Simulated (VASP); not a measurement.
# Tc3Pt (P-6m2) in VASP: further runs

The runs below take Tc3Pt through single point, with r2SCAN.

Program: VASP 6.6.1. These are calculated values, not measurements. Logs are shortened: lines on timing, memory, paths and dates and some standing lists are left out, and cuts for length are marked.

**1. The cell of the first run**

Symmetry: P-6m2, No. 187, hexagonal system. The conventional cell has a = 2.799 Å, b = 2.799 Å, c = 9.074 Å, α = 90.00°, β = 90.00°, γ = 120.00°. Within 3.6 Å of Tc (site symmetry -6m2) lie 12 Tc at 2.74 to 2.80 Å. Tc (site symmetry 3m) has 9 Tc at 2.74 to 2.80 Å and 3 Pt at 2.83 Å within 3.6 Å. Within 3.7 Å of Pt (site symmetry -6m2) lie 6 Pt at 2.80 Å and 6 Tc at 2.83 Å.

**2. Single point, r2SCAN**

Contents of POSCAR:

```
Tc3Pt
1.0
    2.7986573133      0.0000000000      0.0000000000
   -1.3993291632      2.4237082943      0.0000000000
    0.0000000000      0.0000000000      9.0735881465
Tc Pt
3 1
Direct
    0.0000000000      0.0000000000      0.0000000000
    0.3333333333      0.6666666667      0.7557110000
    0.3333333333      0.6666666667      0.2442890000
    0.0000000000      0.0000000000      0.5000000000
```

Contents of INCAR.step1:

```
ALGO     = Normal         # electronic algorithm
EDIFF    = 1E-4           # SCF threshold, eV
ENCUT    = 520            # plane-wave cutoff, eV
GGA      = PE             # functional
ISMEAR   = 0              # smearing method
LASPH    = T              # aspherical terms in the spheres
LCHARG   = F              # write CHGCAR
LREAL    = F              # projectors in reciprocal space
LWAVE    = T              # write WAVECAR
NBANDS   = 32             # bands
NELM     = 60             # most SCF steps
PREC     = Accurate       # precision mode
SIGMA    = 0.1            # smearing width, eV
```

Contents of INCAR.step2:

```
ALGO     = Normal         # electronic algorithm
EDIFF    = 1E-6           # SCF threshold, eV
ENCUT    = 520            # plane-wave cutoff, eV
ISIF     = 2              # what is computed and relaxed
ISMEAR   = 0              # smearing method
ISTART   = 1            
LASPH    = T              # aspherical terms in the spheres
LCHARG   = F              # write CHGCAR
LMIXTAU  = T            
LREAL    = F              # projectors in reciprocal space
LWAVE    = F              # write WAVECAR
METAGGA  = R2SCAN         # meta-GGA
NBANDS   = 32             # bands
NELM     = 60             # most SCF steps
PREC     = Accurate       # precision mode
SIGMA    = 0.1            # smearing width, eV
```

Contents of KPOINTS:

```
k-points
0
Gamma
  10 10 3
```

Potentials or basis: VASP PAW PBE potentials, release 64 (Tc_pv, Pt).

Launch:

```sh
$ cat potpaw_PBE.64/Tc_pv/POTCAR potpaw_PBE.64/Pt/POTCAR > POTCAR
$ cp INCAR.step1 INCAR
$ mpirun -np 1 vasp_std > vasp.out
$ cp INCAR.step2 INCAR
$ mpirun -np 1 vasp_std > vasp.out
```

OUTCAR:

```text
EDIFF = 1E-6
   ENCUT = 520
   ISIF = 2
   ISMEAR = 0
   ISTART = 1
   LASPH = T
   LREAL = F
   METAGGA = R2SCAN
   NELM = 60
   PREC = Accurate

 ion  position               nearest neighbor table
   1  0.000  0.000  0.000-   2 2.74   3 2.74   2 2.74   3 2.74   2 2.74   3 2.74
   2  0.333  0.667  0.756-   1 2.74   1 2.74   1 2.74   4 2.83   4 2.83   4 2.83
   3  0.333  0.667  0.244-   1 2.74   1 2.74   1 2.74   4 2.83   4 2.83   4 2.83
   4  0.000  0.000  0.500-   2 2.83   3 2.83   2 2.83   3 2.83   2 2.83   3 2.83

  LATTYP: Found a hexagonal cell.
 ALAT       =     2.7986573133
 C/A-ratio  =     3.2421218930

  Lattice vectors:

 A1 = (   2.7986573133,   0.0000000000,   0.0000000000)
 A2 = (  -1.3993291632,   2.4237082943,   0.0000000000)
 A3 = (   0.0000000000,   0.0000000000,   9.0735881465)

Analysis of symmetry for initial positions (statically):
=====================================================================
 Subroutine PRICEL returns:
 Original cell was already a primitive cell.

 Routine SETGRP: Setting up the symmetry group for a
 hexagonal supercell.

 Subroutine GETGRP returns: Found 12 space group operations
 (whereof 12 operations were pure point group operations)
 out of a pool of 24 trial point group operations.

The static configuration has the point symmetry D_3h.

Analysis of symmetry for dynamics (positions and initial velocities):
=====================================================================
 Subroutine PRICEL returns:
 Original cell was already a primitive cell.

 Routine SETGRP: Setting up the symmetry group for a
 hexagonal supercell.

 Subroutine GETGRP returns: Found 12 space group operations
 (whereof 12 operations were pure point group operations)
 out of a pool of 24 trial point group operations.

The dynamic configuration has the point symmetry D_3h.

 Subroutine INISYM returns: Found 12 space group operations
 (whereof 12 operations are pure point group operations),
 and found     1 'primitive' translations

----------------------------------------------------------------------------------------

                                     Primitive cell

  volume of cell :      61.5473

  direct lattice vectors                    reciprocal lattice vectors
     2.798657313  0.000000000  0.000000000     0.357314200  0.206295527  0.000000000
    -1.399329163  2.423708294  0.000000000     0.000000000  0.412590906  0.000000000
     0.000000000  0.000000000  9.073588147     0.000000000  0.000000000  0.110209984

  length of vectors
     2.798657313  2.798657536  9.073588147     0.412590938  0.412590906  0.110209984

  position of ions in fractional coordinates (direct lattice)
     0.000000000  0.000000000  0.000000000
     0.333333333  0.666666667  0.755711000
     0.333333333  0.666666667  0.244289000
     0.000000000  0.000000000  0.500000000

  ion indices of the primitive-cell ions
   primitive index   ion index
                 1           1
                 2           2
                 3           3
                 4           4

----------------------------------------------------------------------------------------

 KPOINTS: k-points

Automatic generation of k-mesh.
 Grid dimensions read from file:
 generate k-points for:   10   10    3

 Generating k-lattice:

  Cartesian coordinates                     Fractional coordinates (reciprocal lattice)
     0.035731420  0.020629553  0.000000000     0.100000000  0.000000000  0.000000000
     0.000000000  0.041259091  0.000000000     0.000000000  0.100000000  0.000000000
     0.000000000  0.000000000  0.036736661     0.000000000  0.000000000  0.333333333

  Length of vectors
     0.041259094  0.041259091  0.036736661

  Shift w.r.t. Gamma in fractional coordinates (k-lattice)
     0.000000000  0.000000000  0.000000000

 Subroutine IBZKPT returns following result:
 ===========================================

 Found     28 irreducible k-points:

 Following reciprocal coordinates:
            Coordinates               Weight
  0.000000  0.000000  0.000000      1.000000
  0.100000 -0.000000  0.000000      6.000000
  0.200000 -0.000000  0.000000      6.000000
  0.300000 -0.000000  0.000000      6.000000
  0.400000  0.000000  0.000000      6.000000
  0.500000  0.000000  0.000000      3.000000
[... 16 lines left out ...]
  0.300000  0.100000  0.333333     24.000000
  0.400000  0.100000  0.333333     24.000000
 [... further k-points ...]
   k-points           NKPTS =     28   k-points in BZ     NKDIM =     28   number of bands    NBANDS=     32
   number of dos      NEDOS =    301   number of ions     NIONS =      4
   total plane-waves  NPLWV =  40320
   dimension x,y,z NGX =    24 NGY =   24 NGZ =   70
   dimension x,y,z NGXF=    48 NGYF=   48 NGZF=  140
   ions per type =               3   1
   NGX,Y,Z   is equivalent  to a cutoff of  14.26, 14.26, 12.83 a.u.
   NGXF,Y,Z  is equivalent  to a cutoff of  28.51, 28.51, 25.65 a.u.
 SYSTEM =  unknown system
   PREC   = accura    normal or accurate (medium, high low for compatibility)
   ISTART =      1    job   : 0-new  1-cont  2-samecut
   ICHARG =      0    charge: 1-file 2-atom 10-const
   ISPIN  =      1    spin polarized calculation?
   LNONCOLLINEAR =      F non collinear calculations
   LSORBIT =      F    spin-orbit coupling
   LASPH  =      T    aspherical Exc in radial PAW
   ENCUT  =  520.0 eV  38.22 Ry    6.18 a.u.   5.20  5.20 16.87*2*pi/ulx,y,z
   NELM   =     60;   NELMIN=  2; NELMDL=  0     # of ELM steps
   EDIFF  = 0.1E-05   stopping-criterion for ELM
   LREAL  =      F    real-space projection
   EDIFFG = 0.1E-04   stopping-criterion for IOM
   NSW    =      0    number of steps for IOM
   IBRION =     -1    ionic relax: 0-MD 1-quasi-New 2-CG
   NFREE  =      0    steps in history (QN), initial steepest desc. (CG)
   ISIF   =      2    stress and relaxation
   ISYM   =      2    0-nonsym 1-usesym 2-fastsym
   POTIM  = 0.5000    time-step for ionic-motion
   TEBEG  =    0.0;   TEEND  =   0.0 temperature during run
   PSTRESS=    0.0 pullay stress
   NELECT =      49.0000    total number of electrons
   NUPDOWN=      -1.0000    fix difference up-down
   EMIN   =  10.00;   EMAX   =-10.00  energy-range for DOS
   EFERMI =   0.00;   METHOD = LEGACY
   ISMEAR =     0;   SIGMA  =   0.10  broadening in eV -4-tet -1-fermi 0-gaus
   EFERMI_NEDOS =   21; number of points for ismear=-14 and -15
   IALGO  =     38    algorithm
   IMIX   =      4    mixing-type and parameters
     AMIX     =   0.40;   BMIX     =  1.00
     AMIX_MAG =   1.60;   BMIX_MAG =  1.00
  volume/ion in A,a.u.               =      15.39       103.84
  Fermi-wavevector in a.u.,A,eV,Ry     =   1.517297  2.867275 31.323182  2.302189
  Thomas-Fermi vector in A             =   2.626571
   LORBIT       =      0    0 simple, 1 ext, 2 COOP (PROOUT), +10 PAW based schemes
   METAGGA = R2SCAN    functional components
   LHFCALC =     F    Hartree Fock is set to
   AEXX    =    0.0000 exact exchange contribution
   IVDW    =     0    specifies the selected vdW correction
   LEPSILON=     F    determine dielectric tensor
   LRPA    =     F    only Hartree local field effects (RPA)
 non-spin polarized calculation
 Gauss-broadening in eV      SIGMA  =   0.10
  energy-cutoff  :      520.00
  volume of cell :       61.55
 maximum number of plane-waves:      1669
 NGX is ok and might be reduce to    24
   NGX = 11   NGY = 11   NGZ = 33

 number of electron      48.9999993 magnetization

 Free energy of the ion-electron system (eV)
  ---------------------------------------------------
  ext. energy  EPLUGINS =         0.00000000
  ---------------------------------------------------
  free energy    TOTEN  =      -129.55083156 eV

  energy without entropy =     -129.52894449  energy(sigma->0) =     -129.53988803

 E-fermi :  11.3762     XC(G=0): -14.6018

 val. band max:       11.3632182512   @ k =   0.0000   0.0000   0.3333
 cond. band min:      11.3804772280   @ k =   0.2000   0.1000   0.3333
 fundamental gap:      0.0172589767
 Fermi energy:        11.3761920628

 k-point     1 :       0.0000    0.0000    0.0000
  band No.  band energies     occupation
      1     -29.2968      2.00000
      2     -28.9659      2.00000
      3     -28.4370      2.00000
      4     -28.4370      2.00000
      5     -28.4140      2.00000
      6     -28.4140      2.00000
[... 24 lines left out ...]
     31      12.8491      0.00000
     32      13.5708      0.00000

 k-point     2 :       0.1000   -0.0000    0.0000
  band No.  band energies     occupation
      1     -29.2707      2.00000
      2     -28.9645      2.00000
      3     -28.5236      2.00000
      4     -28.5153      2.00000
      5     -28.4591      2.00000
      6     -28.4326      2.00000
[... 24 lines left out ...]
     31      12.9480      0.00000
     32      13.6564      0.00000

 k-point     3 :       0.2000   -0.0000    0.0000
  band No.  band energies     occupation
      1     -29.2034      2.00000
      2     -28.9778      2.00000
      3     -28.7313      2.00000
      4     -28.7161      2.00000
      5     -28.5161      2.00000
      6     -28.4810      2.00000
[... 24 lines left out ...]
     31      13.2105      0.00000
     32      13.8154      0.00000

 k-point     4 :       0.3000   -0.0000    0.0000
  band No.  band energies     occupation
      1     -29.1554      2.00000
      2     -29.0665      2.00000
      3     -28.9448      2.00000
      4     -28.9235      2.00000
      5     -28.6195      2.00000
      6     -28.5850      2.00000
[... 24 lines left out ...]
     31      13.5771      0.00000
     32      13.9387      0.00000

 k-point     5 :       0.4000    0.0000    0.0000
  band No.  band energies     occupation
      1     -29.2535      2.00000
      2     -29.2213      2.00000
      3     -29.1054      2.00000
      4     -28.9195      2.00000
      5     -28.6677      2.00000
      6     -28.6397      2.00000
[... 584 lines left out ...]
     31      13.7195      0.00000
     32      14.1276      0.00000

 k-point    22 :       0.2000    0.1000    0.3333
  band No.  band energies     occupation
      1     -29.1566      2.00000
      2     -29.0103      2.00000
      3     -28.8588      2.00000
      4     -28.8537      2.00000
      5     -28.6216      2.00000
      6     -28.5468      2.00000
[... 24 lines left out ...]
     31      13.7821      0.00000
     32      15.0723      0.00000

 k-point    23 :       0.3000    0.1000    0.3333
  band No.  band energies     occupation
      1     -29.1822      2.00000
      2     -29.1329      2.00000
      3     -29.0374      2.00000
      4     -28.9343      2.00000
      5     -28.6925      2.00000
      6     -28.6192      2.00000
[... 24 lines left out ...]
     31      14.3125      0.00000
     32      16.0109      0.00000

 k-point    24 :       0.4000    0.1000    0.3333
  band No.  band energies     occupation
      1     -29.2763      2.00000
      2     -29.2487      2.00000
      3     -29.1340      2.00000
      4     -28.8863      2.00000
      5     -28.7265      2.00000
      6     -28.6654      2.00000
[... 24 lines left out ...]
     31      15.5722      0.00000
     32      16.5637      0.00000

 [... further k-points ...]
[... 5 lines left out ...]
  --------------------------------------------------------------------------------------
  -------------------------------------------------------------------------------------
  Total       -6.6338174     -6.6338172     -7.0929367      0.0000014      0.0000000      0.0000000
  in kB     -172.6891145   -172.6891094   -184.6407390      0.0000361      0.0000000      0.0000000
  external PRESSURE =    -176.6729876 kB  Pullay stress =       0.0000000 kB

 VOLUME and BASIS-vectors are now :
 -----------------------------------------------------------------------------
  energy-cutoff  :      520.00
  volume of cell :       61.55
      direct lattice vectors                 reciprocal lattice vectors
     2.798657313  0.000000000  0.000000000     0.357314200  0.206295527  0.000000000
    -1.399329163  2.423708294  0.000000000     0.000000000  0.412590906  0.000000000
     0.000000000  0.000000000  9.073588147     0.000000000  0.000000000  0.110209984

 POSITION                                       TOTAL-FORCE (eV/Angst)
 -----------------------------------------------------------------------------------
      0.00000      0.00000      0.00000         0.000000     -0.000000      0.000000
     -0.00000      1.61581      6.85701         0.000000      0.000000      0.125690
     -0.00000      1.61581      2.21658        -0.000000      0.000000     -0.125690
      0.00000      0.00000      4.53679        -0.000000     -0.000000      0.000000
 -----------------------------------------------------------------------------------
    total drift:                               -0.000001     -0.000000     -0.000000

  FREE ENERGIE OF THE ION-ELECTRON SYSTEM (eV)
  ---------------------------------------------------
  free  energy   TOTEN  =      -129.5508315626 eV

  energy  without entropy=     -129.5289444876  energy(sigma->0) =     -129.53988803
```

Wall time 4.5 min (1 thread of Intel Xeon Platinum 8488C (Sapphire Rapids), shared host); peak memory 0.23 GiB.

Results:

* Free energy: -129.5508 eV
* Pressure: -17.7 GPa
* Largest force: 0.126 eV/Å
* Band gap on the k mesh: zero (an odd number of electrons rules out a gap without spin polarisation)

Forces in eV/Å, atoms in the order of the input:
```
Tc   0.000  0.000  0.000
Tc   0.000  0.000  0.126
Tc   0.000  0.000 -0.126
Pt   0.000  0.000  0.000
```

Caveat: the cell stands under tension; the PAW data sets were made with another functional, which shifts forces and pressure a little; spin-orbit coupling is left out, which moves the levels of the heavy elements.

**3. Single point, r2SCAN**

This run uses another cell than the first one, of 15.83 Å³/atom.

Contents of POSCAR:

```
Tc3Pt
1.0
    2.8253127967      0.0000000000      0.0000000000
   -1.4126569098      2.4467926198      0.0000000000
    0.0000000000      0.0000000000      9.1600084730
Tc Pt
3 1
Direct
    0.0000000000      0.0000000000      0.0000000000
    0.3333333333      0.6666666667      0.7557110000
    0.3333333333      0.6666666667      0.2442890000
    0.0000000000      0.0000000000      0.5000000000
```

Contents of INCAR.step1:

```
ALGO = Normal
EDIFF = 1E-4
ENCUT = 520
GGA = PE
ISMEAR = 0
LASPH = True
LCHARG = False
LREAL = False
LWAVE = True
NBANDS = 32
NELM = 80
PREC = Accurate
SIGMA = 0.1
```

Contents of INCAR.step2:

```
ALGO = Normal
EDIFF = 1E-6
ENCUT = 520
ISIF = 2
ISMEAR = 0
ISTART = 1
LASPH = True
LCHARG = False
LMIXTAU = True
LREAL = False
LWAVE = False
METAGGA = R2SCAN
NBANDS = 32
NELM = 80
PREC = Accurate
SIGMA = 0.1
```

KPOINTS is that of step 2.

Potentials or basis: VASP PAW PBE potentials, release 64 (Tc_pv, Pt).

Launch:

```sh
$ cat potpaw_PBE.64/Tc_pv/POTCAR potpaw_PBE.64/Pt/POTCAR > POTCAR
$ cp INCAR.step1 INCAR
$ mpirun -np 1 vasp_std > vasp.out
$ cp INCAR.step2 INCAR
$ mpirun -np 1 vasp_std > vasp.out
```

Wall time 4.2 min (1 thread of Intel Xeon Platinum 8488C (Sapphire Rapids), shared host); peak memory 0.23 GiB.

The run converged. Its results:

```
Free energy            : -129.3229 eV
Pressure               : -23.8 GPa
Largest force          : 0.189 eV/Å
Band gap on the k mesh : zero (an odd number of electrons rules out a gap without spin polarisation)
```

Forces on the atoms (eV/Å):
```
Tc   0.000  0.000  0.000
Tc   0.000  0.000  0.189
Tc   0.000  0.000 -0.189
Pt   0.000  0.000  0.000
```

Stress tensor (GPa, compression positive):
```
-23.36   0.00   0.00
  0.00 -23.36   0.00
  0.00   0.00 -24.60
```

Levels at points of the mesh, in eV from the Fermi level:
```csv
k point,band 21,band 22,band 23,band 24,band 25,band 26,band 27,band 28
"(0.00, 0.00, 0.00)",-1.55,-1.55,-1.24,-1.24,-1.07,-1.07,0.60,0.60
"(0.50, 0.00, 0.00)",-0.97,-0.30,0.08,0.34,0.84,2.39,2.58,2.59
```

Caveat: the cell stands under tension; the PAW data sets were made with another functional, which shifts forces and pressure a little; spin-orbit coupling is left out, which moves the levels of the heavy elements.

The gap in the log of VASP goes by the Fermi energy; the results here count the filled bands.